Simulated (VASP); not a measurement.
# A VASP study of FeP (r2SCAN): structure first, properties next, part 3 of 7

Wanted: the relaxed cell of FeP and its properties. The start is a cell from a database of measured crystal structures.

VASP 6.6.1; r2SCAN, spin-polarised from a ferromagnetic start; plane waves and PAW (Fe, P).

Still holding for the runs below: The magnetic state follows from one typed start and may not be the lowest. Experiment finds antiferromagnetic order in this phase (a transition is listed at 120 K, arxiv:2003.10968), so this ferromagnetic run describes another state. The k-mesh is coarse for a metal.

So far, moment of the cell, from the last line of the log (μB): step 2 (full relaxation (r2SCAN)) 1.94.

## (5) Band structure (r2SCAN)

Levels along the symmetry lines show where the bands peak and cross; KPOINTS_OPT computes them in the converged potential.

INCAR

```
SYSTEM = FeP
PREC = Accurate
ENCUT = 400
EDIFF = 1E-06
NELM = 100
ISMEAR = 0
SIGMA = 0.05
LREAL = .FALSE.
ALGO = Normal
METAGGA = R2SCAN
LASPH = .TRUE.
NBANDS = 52
ISPIN = 2
MAGMOM = 0.545 0.545 0.545 0.545 -0.023 -0.023 -0.023 -0.023
LMAXMIX = 4
LORBIT = 11
LWAVE = .FALSE.
LCHARG = .FALSE.
KPAR = 4
```

POSCAR

```
FeP
1.0
    5.1333193509      0.0000000000      0.0000000000
    0.0000000000      3.0389749313      0.0000000000
    0.0000000000      0.0000000000      5.7100372204
Fe P
4 4
Direct
    0.0011990440      0.7500000000      0.2014574604
    0.9988009560      0.2500000000      0.7985425396
    0.4988009560      0.2500000000      0.7014574604
    0.5011990440      0.7500000000      0.2985425396
    0.8096038199      0.7500000000      0.5674199186
    0.1903961801      0.2500000000      0.4325800814
    0.6903961801      0.2500000000      0.0674199186
    0.3096038199      0.7500000000      0.9325800814
```

KPOINTS

```
Automatic mesh
0
Gamma
4 6 4
0 0 0
```

KPOINTS_OPT

```
Line mode
12
Line-mode
Reciprocal
  0.00000000   0.00000000   0.00000000 GAMMA
  0.00000000  -0.50000000   0.00000000 X

  0.00000000  -0.50000000   0.00000000 X
 -0.50000000  -0.50000000   0.00000000 S

 -0.50000000  -0.50000000   0.00000000 S
 -0.50000000   0.00000000   0.00000000 Y

 -0.50000000   0.00000000   0.00000000 Y
  0.00000000   0.00000000   0.00000000 GAMMA

  0.00000000   0.00000000   0.00000000 GAMMA
  0.00000000   0.00000000  -0.50000000 Z

  0.00000000   0.00000000  -0.50000000 Z
  0.00000000  -0.50000000  -0.50000000 U

  0.00000000  -0.50000000  -0.50000000 U
 -0.50000000  -0.50000000  -0.50000000 R

 -0.50000000  -0.50000000  -0.50000000 R
 -0.50000000   0.00000000  -0.50000000 T

 -0.50000000   0.00000000  -0.50000000 T
  0.00000000   0.00000000  -0.50000000 Z

 -0.50000000   0.00000000   0.00000000 Y
 -0.50000000   0.00000000  -0.50000000 T

  0.00000000  -0.50000000  -0.50000000 U
  0.00000000  -0.50000000   0.00000000 X

 -0.50000000  -0.50000000   0.00000000 S
 -0.50000000  -0.50000000  -0.50000000 R
```

PAW data sets: Fe and P (PBE family, release 64).

Started as:

```console
$ mpirun -np 4 vasp_std
```

What it wrote:

```text
[... set-up lines as in an earlier step ...]
 entering main loop
       N       E                     dE             d eps       ncg     rms          rms(c)
DAV:   1     0.338589295134E+03    0.33859E+03   -0.17187E+04  7488   0.947E+02
DAV:   2    -0.717405550135E+02   -0.41033E+03   -0.37295E+03  7556   0.268E+02
DAV:   3    -0.110304353060E+03   -0.38564E+02   -0.35300E+02  8500   0.925E+01
DAV:   4    -0.111787863320E+03   -0.14835E+01   -0.14655E+01  9152   0.186E+01
DAV:   5    -0.111827886337E+03   -0.40023E-01   -0.39972E-01  9076   0.274E+00    0.385E+01
DAV:   6    -0.109666491965E+03    0.21614E+01   -0.57828E+01  9084   0.108E+02    0.321E+01
DAV:   7    -0.964253140031E+02    0.13241E+02   -0.29978E+01  9052   0.783E+01    0.101E+01
DAV:   8    -0.967667937694E+02   -0.34148E+00   -0.21812E+00  9136   0.636E+00    0.467E+00
DAV:   9    -0.966765749089E+02    0.90219E-01   -0.17249E-01 10248   0.523E+00    0.154E+00
DAV:  10    -0.966823561580E+02   -0.57812E-02   -0.42305E-02 11088   0.112E+00    0.683E-01
DAV:  11    -0.966846269545E+02   -0.22708E-02   -0.30208E-03  9668   0.413E-01    0.264E-01
DAV:  12    -0.966852006033E+02   -0.57365E-03   -0.95636E-04  9664   0.205E-01    0.121E-01
DAV:  13    -0.966852544170E+02   -0.53814E-04   -0.14541E-04  9304   0.836E-02    0.702E-02
DAV:  14    -0.966852544307E+02   -0.13668E-07   -0.15396E-05  8976   0.318E-02    0.298E-02
DAV:  15    -0.966852521867E+02    0.22439E-05   -0.52370E-06  9868   0.274E-02    0.109E-02
DAV:  16    -0.966852528012E+02   -0.61448E-06   -0.17377E-06  4964   0.118E-02
   1 F= -.96685253E+02 E0= -.96684576E+02  d E =-.135299E-02  mag=     1.9407
 Start KPOINTS_OPT (optional k-point list driver)
k-point batch [1-36\144]
       N       E                     dE             ncg
DAV:   1     0.248790727545E+05   -0.20873E+05     7488
DAV:   2     0.106069396405E+05   -0.14272E+05     7568
DAV:   3     0.933258490404E+04   -0.12744E+04     8456
DAV:   4     0.928920022991E+04   -0.43385E+02     8880
DAV:   5     0.928824021003E+04   -0.96002E+00     8796
DAV:   6     0.928820671401E+04   -0.33496E-01     8932
DAV:   7     0.928820524826E+04   -0.14657E-02     8896
DAV:   8     0.928820517630E+04   -0.71966E-04     8928
DAV:   9     0.928820517291E+04   -0.33902E-05     6432
DAV:  10     0.928820517249E+04   -0.41602E-06     5032
[...]
k-point batch [109-144\144]
       N       E                     dE             ncg
DAV:   1     0.249352070742E+05   -0.27397E+05     7488
DAV:   2     0.106379457243E+05   -0.14297E+05     7600
DAV:   3     0.935307549215E+04   -0.12849E+04     8476
DAV:   4     0.930999453325E+04   -0.43081E+02     8940
DAV:   5     0.930903713644E+04   -0.95740E+00     8752
DAV:   6     0.930900349279E+04   -0.33644E-01     8912
DAV:   7     0.930900200970E+04   -0.14831E-02     8880
DAV:   8     0.930900193717E+04   -0.72530E-04     8824
DAV:   9     0.930900193373E+04   -0.34438E-05     6652
DAV:  10     0.930900193333E+04   -0.40317E-06     5084
```

Wall time 3.6 min (4 MPI ranks of Intel Xeon 6975P-C (Granite Rapids), shared host); peak memory 1.6 GiB; 13 min of CPU time.

From OUTCAR (step 5):

```text
   k-points           NKPTS =     36   k-points in BZ     NKDIM =     36   number of bands    NBANDS=     52

   NELECT =      52.0000    total number of electrons

 E-fermi :   9.7724

 spin component 1
 k-point     1 :       0.0000    0.0000    0.0000
  band No.  band energies     occupation
    ...
     23       8.6761      1.00000
     24       8.7292      1.00000
     25       8.7592      1.00000
     26       9.0763      1.00000
     27       9.0925      1.00000
     28       9.9294      0.00000
     29      11.1643      0.00000
     30      11.4279      0.00000
     31      12.9528      0.00000
     32      13.0850      0.00000
    ...

 k-point     2 :       0.2500    0.0000    0.0000
  band No.  band energies     occupation
    ...
     22       8.3791      1.00000
     23       8.4900      1.00000
     24       8.7792      1.00000
     25       9.0096      1.00000
     26       9.0480      1.00000
     27       9.9138      0.00003
     28      10.0414      0.00000
     29      11.7118      0.00000
     30      11.8974      0.00000
     31      11.9624      0.00000
    ...

  Total       -0.0263353     -0.0027274     -0.0197372      0.0000000      0.0000000      0.0000000
  in kB       -0.4736797     -0.0490568     -0.3550030      0.0000000      0.0000000      0.0000000
  external PRESSURE =      -0.2925798 kB  Pullay stress =       0.0000000 kB

 POSITION                                       TOTAL-FORCE (eV/Angst)
 -----------------------------------------------------------------------------------
      0.00616      2.27923      1.15033         0.003519      0.000000     -0.004427
      5.12716      0.75974      4.55971        -0.003519     -0.000000      0.004427
      2.56050      0.75974      4.00535        -0.003519      0.000000     -0.004427
      2.57281      2.27923      1.70469         0.003519     -0.000000      0.004427
      4.15595      2.27923      3.23999         0.003269      0.000000      0.000647
      0.97736      0.75974      2.47005        -0.003269     -0.000000     -0.000647
      3.54402      0.75974      0.38497        -0.003269      0.000000      0.000647
      1.58930      2.27923      5.32507         0.003269     -0.000000     -0.000647
 -----------------------------------------------------------------------------------
    total drift:                                0.000000     -0.000000     -0.000000

  FREE ENERGIE OF THE ION-ELECTRON SYSTEM (eV)
  ---------------------------------------------------
  free  energy   TOTEN  =       -96.6852528012 eV

  energy  without entropy=      -96.6838998102  energy(sigma->0) =      -96.68457631

[... 10 parts as in an earlier step ...]

[... 12 further parts left out ...]
```

This step gave:

```
SCF cycles : 16
bands      : 52
pressure   : -0.02926 GPa
```

Spin up. The electronic bands at the labelled points (eV, zero at the Fermi level; # counts the bands kept in this run):

```
          point    #20    #21    #22    #23    #24   #25   #26   #27
              Γ  -1.04  -1.01  -0.70  -0.68   0.16  1.39  1.66  3.18
0.55 of the way  -1.21  -0.95  -0.80  -0.74   0.42  0.89  1.30  1.55
              X  -1.28  -1.19  -1.19  -0.95  -0.95  0.73  0.73  2.23
0.55 of the way  -1.12  -1.06  -1.06  -0.93  -0.93  0.93  0.93  1.59
              S  -1.11  -0.85  -0.85  -0.85  -0.85  1.21  1.21  1.21
0.55 of the way  -1.09  -0.62  -0.62   0.11   0.11  1.31  1.31  2.26
              Y  -1.00  -0.87  -0.87   0.78   0.78  1.70  1.70  2.81
0.45 of the way  -0.98  -0.77  -0.74   0.27   0.29  1.93  2.11  2.25
              Γ  -1.04  -1.01  -0.70  -0.68   0.16  1.39  1.66  3.18
0.45 of the way  -1.04  -0.92  -0.75   0.08   0.27  1.24  1.84  2.72
              Z  -1.46  -0.87  -0.87   0.66   0.66  1.50  1.50  2.61
0.45 of the way  -1.54  -0.91  -0.91   0.23   0.23  0.87  0.87  2.51
              U  -1.11  -1.09  -1.09  -1.02  -1.02  0.73  0.73  2.01
0.45 of the way  -1.22  -1.07  -1.07  -0.94  -0.94  1.05  1.05  2.30
              R  -1.33  -0.97  -0.97  -0.97  -0.97  2.14  2.14  2.14
0.55 of the way  -1.45  -0.76  -0.76   0.59   0.59  1.07  1.07  1.57
              T  -1.33  -0.80  -0.80   0.91   0.91  2.23  2.23  2.81
0.45 of the way  -1.07  -1.01  -1.01   0.69   0.69  2.04  2.04  2.38
              Z  -1.46  -0.87  -0.87   0.66   0.66  1.50  1.50  2.61
      jump to Y  -1.00  -0.87  -0.87   0.78   0.78  1.70  1.70  2.81
0.55 of the way  -1.14  -0.90  -0.90   0.92   0.92  2.20  2.20  2.25
              T  -1.33  -0.80  -0.80   0.91   0.91  2.23  2.23  2.81
      jump to U  -1.11  -1.09  -1.09  -1.02  -1.02  0.73  0.73  2.01
0.45 of the way  -1.18  -1.07  -1.07  -1.03  -1.03  0.69  0.69  2.13
              X  -1.28  -1.19  -1.19  -0.95  -0.95  0.73  0.73  2.23
      jump to S  -1.11  -0.85  -0.85  -0.85  -0.85  1.21  1.21  1.21
```

Of the projections kept (Fe, P), the largest for each band there, as a share of the weight inside these atoms' spheres; weight between the spheres isn't counted:

```
point      #20      #21      #22      #23      #24      #25      #26      #27
    Γ  Fe 1.00  Fe 0.62  Fe 0.98  Fe 0.97  Fe 0.95  Fe 0.88  Fe 0.82   P 0.77
    X  Fe 0.97  Fe 0.99  Fe 0.99  Fe 0.99  Fe 0.99  Fe 0.95  Fe 0.95  Fe 0.73
    S  Fe 0.99  Fe 0.97  Fe 0.97  Fe 0.97  Fe 0.97  Fe 0.86  Fe 0.86  Fe 0.86
    Y  Fe 0.99  Fe 1.00  Fe 1.00  Fe 0.75  Fe 0.75  Fe 0.64  Fe 0.64  Fe 0.54
    Γ  Fe 1.00  Fe 0.62  Fe 0.98  Fe 0.97  Fe 0.95  Fe 0.88  Fe 0.82   P 0.77
    Z  Fe 0.96  Fe 1.00  Fe 1.00  Fe 0.94  Fe 0.94  Fe 0.67  Fe 0.67  Fe 0.61
```

Spin down. Electronic bands along the path, in eV, zero at the Fermi level; # counts the bands kept in this run:

| point | #19 | #20 | #21 | #22 | #23 | #24 | #25 | #26 |
| --- | --- | --- | --- | --- | --- | --- | --- | --- |
| Γ | -0.92 | -0.80 | -0.74 | -0.41 | -0.09 | 0.95 | 2.17 | 2.22 |
| 0.55 of the way | -0.85 | -0.48 | 0.13 | 0.20 | 0.34 | 1.13 | 1.59 | 1.95 |
| X | -0.78 | -0.78 | 0.64 | 0.64 | 0.87 | 0.87 | 1.27 | 1.27 |
| 0.55 of the way | -0.51 | -0.51 | 0.68 | 0.68 | 0.81 | 0.81 | 1.38 | 1.38 |
| S | -0.46 | -0.46 | 0.74 | 0.74 | 0.74 | 0.74 | 1.57 | 1.57 |
| 0.55 of the way | -0.48 | -0.48 | -0.02 | -0.02 | 0.96 | 0.96 | 1.74 | 1.74 |
| Y | -0.58 | -0.58 | -0.36 | -0.36 | 1.24 | 1.24 | 1.83 | 1.83 |
| 0.45 of the way | -0.75 | -0.68 | -0.49 | -0.11 | 0.41 | 0.98 | 2.15 | 2.50 |
| Γ | -0.92 | -0.80 | -0.74 | -0.41 | -0.09 | 0.95 | 2.17 | 2.22 |
| 0.45 of the way | -1.09 | -0.76 | -0.48 | -0.28 | 0.28 | 1.08 | 2.03 | 2.30 |
| Z | -0.72 | -0.72 | -0.60 | -0.60 | 1.50 | 1.50 | 1.68 | 1.68 |
| 0.45 of the way | -0.70 | -0.70 | -0.22 | -0.22 | 1.11 | 1.11 | 1.57 | 1.57 |
| U | -0.69 | -0.69 | 0.72 | 0.72 | 0.74 | 0.74 | 1.28 | 1.28 |
| 0.45 of the way | -0.66 | -0.66 | 0.74 | 0.74 | 0.77 | 0.77 | 1.49 | 1.49 |
| R | -0.73 | -0.73 | 0.78 | 0.78 | 0.78 | 0.78 | 2.36 | 2.36 |
| 0.55 of the way | -0.52 | -0.52 | -0.14 | -0.14 | 1.35 | 1.35 | 1.65 | 1.65 |
| T | -1.06 | -1.06 | -0.22 | -0.22 | 1.41 | 1.41 | 2.66 | 2.66 |
| 0.45 of the way | -0.79 | -0.79 | -0.41 | -0.41 | 1.40 | 1.40 | 2.20 | 2.20 |
| Z | -0.72 | -0.72 | -0.60 | -0.60 | 1.50 | 1.50 | 1.68 | 1.68 |
| jump to Y | -0.58 | -0.58 | -0.36 | -0.36 | 1.24 | 1.24 | 1.83 | 1.83 |
| 0.55 of the way | -0.86 | -0.86 | -0.30 | -0.30 | 1.38 | 1.38 | 2.35 | 2.35 |
| T | -1.06 | -1.06 | -0.22 | -0.22 | 1.41 | 1.41 | 2.66 | 2.66 |
| jump to U | -0.69 | -0.69 | 0.72 | 0.72 | 0.74 | 0.74 | 1.28 | 1.28 |
| 0.45 of the way | -0.72 | -0.72 | 0.67 | 0.67 | 0.80 | 0.80 | 1.24 | 1.24 |
| X | -0.78 | -0.78 | 0.64 | 0.64 | 0.87 | 0.87 | 1.27 | 1.27 |
| jump to S | -0.46 | -0.46 | 0.74 | 0.74 | 0.74 | 0.74 | 1.57 | 1.57 |

Of the projections kept (Fe, P), the largest for each band there, as a share of the weight inside these atoms' spheres; weight between the spheres isn't counted:

```
point      #19      #20      #21      #22      #23      #24      #25      #26
    Γ  Fe 0.64  Fe 0.93  Fe 1.00  Fe 0.99  Fe 0.97  Fe 0.95  Fe 0.81  Fe 0.88
    X  Fe 0.98  Fe 0.98  Fe 0.98  Fe 0.98  Fe 0.99  Fe 0.99  Fe 0.96  Fe 0.96
    S  Fe 0.98  Fe 0.98  Fe 0.99  Fe 0.99  Fe 0.99  Fe 0.99  Fe 0.87  Fe 0.87
    Y  Fe 1.00  Fe 1.00  Fe 0.99  Fe 0.99  Fe 0.77  Fe 0.77  Fe 0.65  Fe 0.65
    Γ  Fe 0.64  Fe 0.93  Fe 1.00  Fe 0.99  Fe 0.97  Fe 0.95  Fe 0.81  Fe 0.88
    Z  Fe 0.98  Fe 0.98  Fe 1.00  Fe 1.00  Fe 0.96  Fe 0.96  Fe 0.69  Fe 0.69
```

There is no gap at this level.

Spin up: of the bands kept, 2 cross the Fermi level on this path. Spin down: of the bands kept, 3 cross the Fermi level on this path.

(Continued in part 4 of 7.)

[Lines on the potential files, build, host, timing and source positions are cut from VASP's logs without a mark.]

[Logs are printed without paths, hosts, clocks, repeated set-up lines and the standing remarks that a program may print on its own settings, such as how far it seeks lower states.]

[Hosts, paths, dates, database ids (printed as entryN), source tags and the programs' standing remarks are cut or masked in the printed files.]

[A measured line is paired with the nearest computed mode of its activity, which favours agreement.]

[In band tables of VASP the shares of atoms and orbitals are scaled to a sum of 1 inside the atoms' spheres.]
